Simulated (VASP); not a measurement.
# NbSb2: cell size against the level of theory, part 2 of 3

How close do the usual functionals, with and without dispersion, come to the cell of NbSb2? The start is a cell from a database of measured crystal structures.

VASP 6.6.1, plane waves and PAW; the level of theory is named at each step.

Still holding for the runs below: The k-mesh is coarse for a metal.

So far. Step 2 (Relaxation with LDA): It ends with a largest force of 0.006 eV/Å and a pressure of -0.01 GPa. The volume lies -2.2 % from that of the database's start, which holds the thermal and zero-point expansion of its experiment. The conventional cell has a = 10.184, b = 3.601 and c = 8.267 Å.

## Step 3: Relaxation with PBEsol

This step: PBEsol; plane waves and PAW (Nb_sv, Sb) (VASP 6.6.1).

PBEsol restores the gradient expansion of exchange and is tuned for the cells of solids.

Contents of INCAR:

```
SYSTEM = NbSb2
PREC = Accurate
ENCUT = 520
EDIFF = 1E-06
NELM = 100
ISMEAR = -1
SIGMA = 0.05
LREAL = .FALSE.
ALGO = Normal
GGA = PS
NBANDS = 29
LASPH = .TRUE.
LORBIT = 11
LWAVE = .FALSE.
LCHARG = .FALSE.
KPAR = 4
IBRION = 2
NSW = 60
ISIF = 3
EDIFFG = -0.01
```

Contents of POSCAR:

```
NbSb2
1.0
    5.1195000000     -1.8159500000      0.0000000000
    5.1195000000      1.8159500000      0.0000000000
   -4.1753136159      0.0000000000      7.2114939651
Nb Sb
2 4
Direct
    0.8430000000      0.8430000000      0.3040000000
    0.1570000000      0.1570000000      0.6960000000
    0.1420000000      0.1420000000      0.0270000000
    0.8580000000      0.8580000000      0.9730000000
    0.5960000000      0.5960000000      0.3930000000
    0.4040000000      0.4040000000      0.6070000000
```

Contents of KPOINTS:

```
Automatic mesh
0
Gamma
6 6 3
0 0 0
```

Potentials, in the order of the species: Nb_sv and Sb (PBE family, release 64).

Launch:

```bash
> mpirun -np 4 vasp_std
```

Log:

```text
[banner, memory and clock lines left out]
running    4 mpi-ranks, on    1 nodes
 distrk:  each k-point on    1 cores,    4 groups
 distr:  one band on    1 cores,    1 groups

 POSCAR found type information on POSCAR NbSb
 POSCAR found :  2 types and       6 ions
 [... a notice as in an earlier step ...]

 LDA part: xc-table for (Slater+PW92), standard interpolation
 POSCAR, INCAR and KPOINTS ok, starting setup
 FFT: planning ... GRIDC
 FFT: planning ... GRID_SOFT
 FFT: planning ... GRID
 WAVECAR not read
 entering main loop
       N       E                     dE             d eps       ncg     rms          rms(c)
DAV:   1     0.431576014224E+03    0.43158E+03   -0.20681E+04  1988   0.143E+03
DAV:   2    -0.308184390181E+01   -0.43466E+03   -0.42224E+03  2564   0.455E+02
DAV:   3    -0.395090340169E+02   -0.36427E+02   -0.35530E+02  3072   0.113E+02
DAV:   4    -0.432937175939E+02   -0.37847E+01   -0.37586E+01  3318   0.342E+01
DAV:   5    -0.434359849903E+02   -0.14227E+00   -0.14210E+00  3134   0.510E+00    0.108E+01
DAV:   6    -0.423255788926E+02    0.11104E+01   -0.80907E+00  3168   0.159E+01    0.430E+00
DAV:   7    -0.420907550400E+02    0.23482E+00   -0.15289E+00  3422   0.628E+00    0.319E+00
DAV:   8    -0.420302205228E+02    0.60535E-01   -0.22292E-01  2704   0.330E+00    0.622E-01
DAV:   9    -0.420307876124E+02   -0.56709E-03   -0.38645E-02  3758   0.929E-01    0.410E-01
DAV:  10    -0.420300929510E+02    0.69466E-03   -0.58129E-03  3064   0.498E-01    0.608E-02
DAV:  11    -0.420301110195E+02   -0.18069E-04   -0.30771E-04  3070   0.122E-01    0.194E-02
DAV:  12    -0.420301101047E+02    0.91483E-06   -0.40406E-05  3000   0.442E-02    0.107E-02
DAV:  13    -0.420301107160E+02   -0.61134E-06   -0.92458E-06  2412   0.172E-02
   1 F= -.42030111E+02 E0= -.42026802E+02  d E =-.420301E+02
 curvature:   0.00 expect dE= 0.000E+00 dE for cont linesearch  0.000E+00
 trial: gam= 0.00000 g(F)=  0.869E-01 g(S)=  0.326E-01 ort = 0.000E+00 (trialstep = 0.100E+01)
 search vector abs. value=  0.120E+00
 bond charge predicted
       N       E                     dE             d eps       ncg     rms          rms(c)
DAV:   1    -0.421236185784E+02   -0.93508E-01   -0.98801E+00  2113   0.262E+01    0.185E+00
DAV:   2    -0.421111861672E+02    0.12432E-01   -0.92543E-01  2411   0.722E+00    0.897E-01
DAV:   3    -0.420888199329E+02    0.22366E-01   -0.63617E-02  3195   0.203E+00    0.305E-01
DAV:   4    -0.420873481940E+02    0.14717E-02   -0.14857E-02  3632   0.788E-01    0.167E-01
DAV:   5    -0.420875036346E+02   -0.15544E-03   -0.13275E-03  2793   0.208E-01    0.100E-01
DAV:   6    -0.420876374099E+02   -0.13378E-03   -0.42913E-04  3912   0.115E-01    0.478E-02
DAV:   7    -0.420876714966E+02   -0.34087E-04   -0.64089E-05  2732   0.591E-02    0.692E-03
DAV:   8    -0.420876723465E+02   -0.84991E-06   -0.19092E-05  3672   0.218E-02    0.702E-03
DAV:   9    -0.420876725544E+02   -0.20797E-06   -0.85629E-07  1504   0.862E-03
   2 F= -.42087673E+02 E0= -.42084445E+02  d E =-.575618E-01
[... from here on, the cycles between the ionic steps are left out ...]
   3 F= -.42087713E+02 E0= -.42084482E+02  d E =-.576024E-01
   4 F= -.42106929E+02 E0= -.42103471E+02  d E =-.192163E-01
   5 F= -.42107193E+02 E0= -.42103704E+02  d E =-.194796E-01
   6 F= -.42116668E+02 E0= -.42113020E+02  d E =-.947566E-02
   7 F= -.42116733E+02 E0= -.42113095E+02  d E =-.953999E-02
   8 F= -.42119533E+02 E0= -.42115932E+02  d E =-.280073E-02
   9 F= -.42119574E+02 E0= -.42115968E+02  d E =-.284166E-02
 curvature:  -0.72 expect dE=-0.300E-03 dE for cont linesearch -0.313E-12
 trial: gam= 0.05604 g(F)=  0.155E-03 g(S)=  0.259E-03 ort = 0.666E-07 (trialstep = 0.985E+00)
 search vector abs. value=  0.446E-03
 bond charge predicted
       N       E                     dE             d eps       ncg     rms          rms(c)
DAV:   1    -0.421203503570E+02   -0.77626E-03   -0.36171E-02  2459   0.164E+00    0.172E-01
DAV:   2    -0.421198826365E+02    0.46772E-03   -0.35484E-03  2888   0.506E-01    0.705E-02
DAV:   3    -0.421197458609E+02    0.13678E-03   -0.29640E-04  2745   0.108E-01    0.340E-02
DAV:   4    -0.421197234613E+02    0.22400E-04   -0.15834E-04  3936   0.824E-02    0.197E-02
DAV:   5    -0.421197269588E+02   -0.34975E-05   -0.97365E-06  2516   0.198E-02    0.120E-02
DAV:   6    -0.421197313521E+02   -0.43934E-05   -0.69113E-06  3027   0.132E-02    0.251E-03
DAV:   7    -0.421197317390E+02   -0.38684E-06   -0.58831E-07  1401   0.649E-03
  10 F= -.42119732E+02 E0= -.42116159E+02  d E =-.157394E-03
 trial-energy change:   -0.000157  1 .order   -0.000161   -0.000408    0.000086
 step:   0.8140(harm=  0.8140)  dis= 0.00129  next Energy=   -42.119743 (dE=-0.168E-03)
 reached required accuracy - stopping structural energy minimisation
```

The job ended after 3 min (4 MPI ranks of AMD EPYC 9R45, shared host; peak memory 1.5 GiB; 12 min of CPU time).

Parts of OUTCAR (step 3):

```text
The static configuration has the point symmetry C_2h.

 Found     34 irreducible k-points:

   NELECT =      46.0000    total number of electrons

 E-fermi :   9.9210

 k-point     1 :       0.0000    0.0000    0.0000
  band No.  band energies     occupation
    ...
     19       8.4252      2.00000
     20       8.4504      2.00000
     21       9.0327      2.00000
     22       9.1880      2.00000
     23       9.6144      1.99567
     24      10.4933      0.00002
     25      11.3378      0.00000
     26      12.1976      0.00000
     27      12.4251      0.00000
     28      12.7959      0.00000
    ...

 k-point     2 :       0.1667    0.0000   -0.0000
  band No.  band energies     occupation
    ...
     19       8.1568      2.00000
     20       8.3206      2.00000
     21       8.5531      2.00000
     22       8.8700      2.00000
     23       9.4971      1.99958
     24      10.8533      0.00000
     25      11.2666      0.00000
     26      11.7648      0.00000
     27      11.8972      0.00000
     28      12.2800      0.00000
    ...

  Total        0.0480545      0.0198095      0.0580149      0.0000000      0.0000000      0.0430336
  in kB        0.5791702      0.2387507      0.6992160      0.0000000      0.0000000      0.5186567
  external PRESSURE =       0.5057123 kB  Pullay stress =       0.0000000 kB

  energy-cutoff  :      520.00
  volume of cell :      132.93
      direct lattice vectors                 reciprocal lattice vectors
     5.117051686 -1.807621168  0.001327689     0.097697800 -0.276606630  0.056719183
     5.117051686  1.807621168  0.001327689     0.097697800  0.276606630  0.056719183
    -4.171200939  0.000000000  7.184820688    -0.000036107  0.000000000  0.139161356

 POSITION                                       TOTAL-FORCE (eV/Angst)
 -----------------------------------------------------------------------------------
      7.39018      0.00000      2.23208         0.001096      0.000000      0.000055
     -1.32728      0.00000      4.95540        -0.001096      0.000000     -0.000055
      1.37318      0.00000      0.25727        -0.005036      0.000000     -0.003278
      4.68972      0.00000      6.93020         0.005036      0.000000      0.003278
      4.47623      0.00000      2.78008        -0.002069      0.000000      0.001087
      1.58667      0.00000      4.40740         0.002069      0.000000     -0.001087
 -----------------------------------------------------------------------------------
    total drift:                                0.000000      0.000000      0.000000

  FREE ENERGIE OF THE ION-ELECTRON SYSTEM (eV)
  ---------------------------------------------------
  free  energy   TOTEN  =       -42.1197317390 eV

  energy  without entropy=      -42.1125865774  energy(sigma->0) =      -42.11615916

 total charge
# of ion       s       p       d       tot
------------------------------------------
    1        2.148   5.994   2.511  10.653
    2        2.148   5.994   2.511  10.653
    3        1.147   1.288   0.060   2.495
    4        1.147   1.288   0.060   2.495
    5        1.134   1.289   0.052   2.475
    6        1.134   1.289   0.052   2.475
--------------------------------------------------
tot          8.857  17.140   5.248  31.245

[... 8 parts as in an earlier step ...]

[... 5 further parts left out ...]
```

CONTCAR:

```
NbSb2
   1.00000000000000
     5.1170516861147286   -1.8076211679876384    0.0013276885427649
     5.1170516861147286    1.8076211679876384    0.0013276885427649
    -4.1712009387947004    0.0000000000000000    7.1848206879646765
  Nb              Sb
     2     4
Direct
     0.8486061736178538    0.8486061736178538    0.3103519241176347
     0.1513938263821460    0.1513938263821460    0.6896480758823654
     0.1487491478235076    0.1487491478235076    0.0357530965713961
     0.8512508521764924    0.8512508521764924    0.9642469034286039
     0.5950018068281147    0.5950018068281147    0.3867175227679307
     0.4049981931718854    0.4049981931718854    0.6132824772320694
```

The PAW data sets were made with PBE, which is usual practice but a small mismatch for other functionals.

Relaxation path:

```tsv
step	energy less that of the first step (eV)	largest force (eV/Å)	pressure (GPa)	volume (Å³)
1	0.0000	0.7824	-0.57	134.09
2	-0.0576	0.2809	0.69	132.54
3	-0.0576	0.2869	0.66	132.58
4	-0.0768	0.1313	-0.61	133.88
5	-0.0771	0.1267	-0.76	134.06
6	-0.0866	0.1070	0.36	132.71
7	-0.0866	0.1051	0.28	132.81
8	-0.0894	0.0318	-0.11	133.13
9	-0.0895	0.0374	-0.07	133.10
10	-0.0896	0.0060	0.05	132.93
```

```tsv
cell as run	before	after	change
a (Å)	5.432	5.427	-0.1 %
b (Å)	5.432	5.427	-0.1 %
c (Å)	8.333	8.308	-0.3 %
α (°)	118.18	118.24	+0.1 %
β (°)	118.18	118.24	+0.1 %
γ (°)	39.06	38.91	-0.4 %
volume (Å³/atom)	22.35	22.16	-0.9 %
```

The atoms that moved most (Å, as changes of fractional coordinates times the final cell):

```tsv
atom	dx	dy	dz	length
Sb3	0.033	0.000	0.063	0.071
Sb4	-0.033	0.000	-0.063	0.071
Nb1	0.031	0.000	0.046	0.055
Nb2	-0.031	0.000	-0.046	0.055
Sb5	0.016	0.000	-0.045	0.048
Sb6	-0.016	0.000	0.045	0.048
```

Final coordinates:

```
Nb Sb
1.0
     5.11705   -1.80762    0.00133
     5.11705    1.80762    0.00133
    -4.17120    0.00000    7.18482
Nb Sb
2 4
Direct
  0.84861 0.84861 0.31035
  0.15139 0.15139 0.68965
  0.14875 0.14875 0.03575
  0.85125 0.85125 0.96425
  0.59500 0.59500 0.38672
  0.40500 0.40500 0.61328
```

This step gave:

- free energy (TOTEN): -42.12 eV
- energy at zero smearing: -42.12 eV
- Fermi energy: 9.921 eV
- pressure: 0.05057 GPa
- SCF cycles over all ionic steps: 75

It ends at 22.16 Å³/atom, -0.9 % from the start, with 0.05 GPa left. The conventional cell has a = 10.234, b = 3.615 and c = 8.308 Å.

## Step 4: Relaxation with r2SCAN

This step: r2SCAN; plane waves and PAW (Nb_sv, Sb) (VASP 6.6.1).

r2SCAN adds the kinetic-energy density, costs more than a GGA and is run with LASPH.

INCAR: that of step 3 with these lines changed.

```diff
@@ -9,5 +9,5 @@
 ALGO = Normal
-GGA = PS
+METAGGA = R2SCAN
+LASPH = .TRUE.
 NBANDS = 29
-LASPH = .TRUE.
 LORBIT = 11
```

POSCAR is that of step 3.

KPOINTS is that of step 3.

Launch:

```bash
> mpirun -np 4 vasp_std
```

Log:

```text
[banner, memory and clock lines left out]
running    4 mpi-ranks, on    1 nodes
[...]
[... a notice as in an earlier step ...]

 LDA part: xc-table for (None), standard interpolation
 POSCAR, INCAR and KPOINTS ok, starting setup
[...]
entering main loop
       N       E                     dE             d eps       ncg     rms          rms(c)
DAV:   1     0.329552902624E+03    0.32955E+03   -0.21471E+04  1980   0.149E+03
DAV:   2    -0.124531022069E+03   -0.45408E+03   -0.44119E+03  2569   0.473E+02
DAV:   3    -0.163849806968E+03   -0.39319E+02   -0.38272E+02  3096   0.119E+02
DAV:   4    -0.168777779954E+03   -0.49280E+01   -0.48871E+01  3339   0.372E+01
[...]
DAV:   9    -0.154299433162E+03    0.24191E-02   -0.56278E-02  2912   0.173E+00    0.284E-01
DAV:  10    -0.154299562685E+03   -0.12952E-03   -0.11090E-02  3625   0.489E-01    0.217E-01
DAV:  11    -0.154299986338E+03   -0.42365E-03   -0.96374E-04  2547   0.231E-01    0.649E-02
   1 F= -.15430001E+03 E0= -.15429704E+03  d E =-.154300E+03
[... from here on, the cycles between the ionic steps are left out ...]
   2 F= -.15432848E+03 E0= -.15432509E+03  d E =-.284684E-01
   3 F= -.15436133E+03 E0= -.15435810E+03  d E =-.613205E-01
   4 F= -.15438783E+03 E0= -.15438445E+03  d E =-.265042E-01
   5 F= -.15438965E+03 E0= -.15438623E+03  d E =-.283241E-01
   6 F= -.15439698E+03 E0= -.15439360E+03  d E =-.732878E-02
   7 F= -.15439729E+03 E0= -.15439395E+03  d E =-.764210E-02
   8 F= -.15439934E+03 E0= -.15439604E+03  d E =-.204657E-02
   9 F= -.15439934E+03 E0= -.15439604E+03  d E =-.204694E-02
  10 F= -.15439973E+03 E0= -.15439639E+03  d E =-.385667E-03
  11 F= -.15439979E+03 E0= -.15439646E+03  d E =-.446995E-03
  12 F= -.15439990E+03 E0= -.15439654E+03  d E =-.107570E-03
 trial-energy change:   -0.000108  1 .order   -0.000107   -0.000200   -0.000013
 step:   1.0408(harm=  1.0408)  dis= 0.00101  next Energy=  -154.399895 (dE=-0.107E-03)
 reached required accuracy - stopping structural energy minimisation
```

Run time: 16 min. Hardware: 4 MPI ranks; peak memory 1.6 GiB; 64 min of CPU time.

From OUTCAR (step 4):

```text
  Total        0.0194551     -0.0003578      0.0316499      0.0000000      0.0000000      0.0278792
  in kB        0.2269708     -0.0041744      0.3692389      0.0000000      0.0000000      0.3252491
  external PRESSURE =       0.1973451 kB  Pullay stress =       0.0000000 kB

 POSITION                                       TOTAL-FORCE (eV/Angst)
 -----------------------------------------------------------------------------------
      7.42613      0.00000      2.23373         0.002464      0.000000     -0.000329
     -1.34468      0.00000      5.01703        -0.002464      0.000000      0.000329
      1.38335      0.00000      0.25746         0.001300      0.000000     -0.006382
      4.69811      0.00000      6.99331        -0.001300      0.000000      0.006382
      4.48298      0.00000      2.82745         0.002212      0.000000      0.001918
      1.59848      0.00000      4.42331        -0.002212      0.000000     -0.001918
 -----------------------------------------------------------------------------------
    total drift:                               -0.000000      0.000000      0.000000

  FREE ENERGIE OF THE ION-ELECTRON SYSTEM (eV)
  ---------------------------------------------------
  free  energy   TOTEN  =      -154.3998957616 eV

  energy  without entropy=     -154.3931930887  energy(sigma->0) =     -154.39654443

[... 2 parts as in an earlier step ...]

[... 2 further parts left out ...]
[key lines of the parts left out:]
E-fermi :   9.5800
```

Step by step:

```tsv
step	energy less that of the first step (eV)	largest force (eV/Å)	pressure (GPa)	volume (Å³)
1	0.0000	0.7732	2.72	134.09
2	-0.0285	0.2552	-3.31	141.59
3	-0.0613	0.4353	-0.93	138.31
4	-0.0878	0.1590	0.02	137.37
5	-0.0896	0.1708	0.34	137.07
6	-0.0970	0.1018	-0.15	137.71
7	-0.0973	0.0856	-0.28	137.88
8	-0.0993	0.0548	0.14	137.28
9	-0.0993	0.0545	0.15	137.28
10	-0.0997	0.0153	-0.14	137.54
11	-0.0998	0.0097	-0.06	137.47
12	-0.0999	0.0065	0.02	137.33
```

```tsv
cell as run	before	after	change
a (Å)	5.432	5.463	+0.6 %
b (Å)	5.432	5.463	+0.6 %
c (Å)	8.333	8.398	+0.8 %
α (°)	118.18	118.24	+0.1 %
β (°)	118.18	118.24	+0.1 %
γ (°)	39.06	39.33	+0.7 %
volume (Å³/atom)	22.35	22.89	+2.4 %
```

The atoms that moved most (Å, as changes of fractional coordinates times the final cell):

```tsv
atom	dx	dy	dz	length
Sb3	0.036	0.000	0.064	0.073
Sb4	-0.036	0.000	-0.064	0.073
Nb2	-0.032	0.000	-0.039	0.050
Nb1	0.032	0.000	0.039	0.050
Sb5	0.004	0.000	-0.019	0.019
Sb6	-0.004	0.000	0.019	0.019
```

Final coordinates:

```cif
data_structure
_symmetry_space_group_name_H-M 'P 1'
_symmetry_Int_Tables_number 1
_cell_length_a 5.4631
_cell_length_b 5.4631
_cell_length_c 8.3980
_cell_angle_alpha 118.240
_cell_angle_beta 118.240
_cell_angle_gamma 39.326
_cell_volume 137.33
loop_
_atom_site_label
_atom_site_type_symbol
_atom_site_fract_x
_atom_site_fract_y
_atom_site_fract_z
_atom_site_occupancy
Nb1 Nb 0.84826 0.84826 0.30935 1
Nb2 Nb 0.15174 0.15174 0.69065 1
Sb3 Sb 0.14908 0.14908 0.03578 1
Sb4 Sb 0.85092 0.85092 0.96422 1
Sb5 Sb 0.59537 0.59537 0.39044 1
Sb6 Sb 0.40463 0.40463 0.60956 1
```

It ends at 22.89 Å³/atom, +2.4 % from the start, with 0.02 GPa left. The conventional cell has a = 10.289, b = 3.677 and c = 8.398 Å.

(Part 2 of 3 ends here.)

[Lines on the potential files, build, host, timing and source positions are cut from VASP's logs without a mark.]

[Logs are printed without paths, hosts, clocks, repeated set-up lines and the standing remarks that a program may print on its own settings, such as how far it seeks lower states.]

[Hosts, paths, dates, database ids (printed as entryN), source tags and the programs' standing remarks are cut or masked in the printed files.]

[A measured line is paired with the nearest computed mode of its activity, which favours agreement.]

[In band tables of VASP the shares of atoms and orbitals are scaled to a sum of 1 inside the atoms' spheres.]
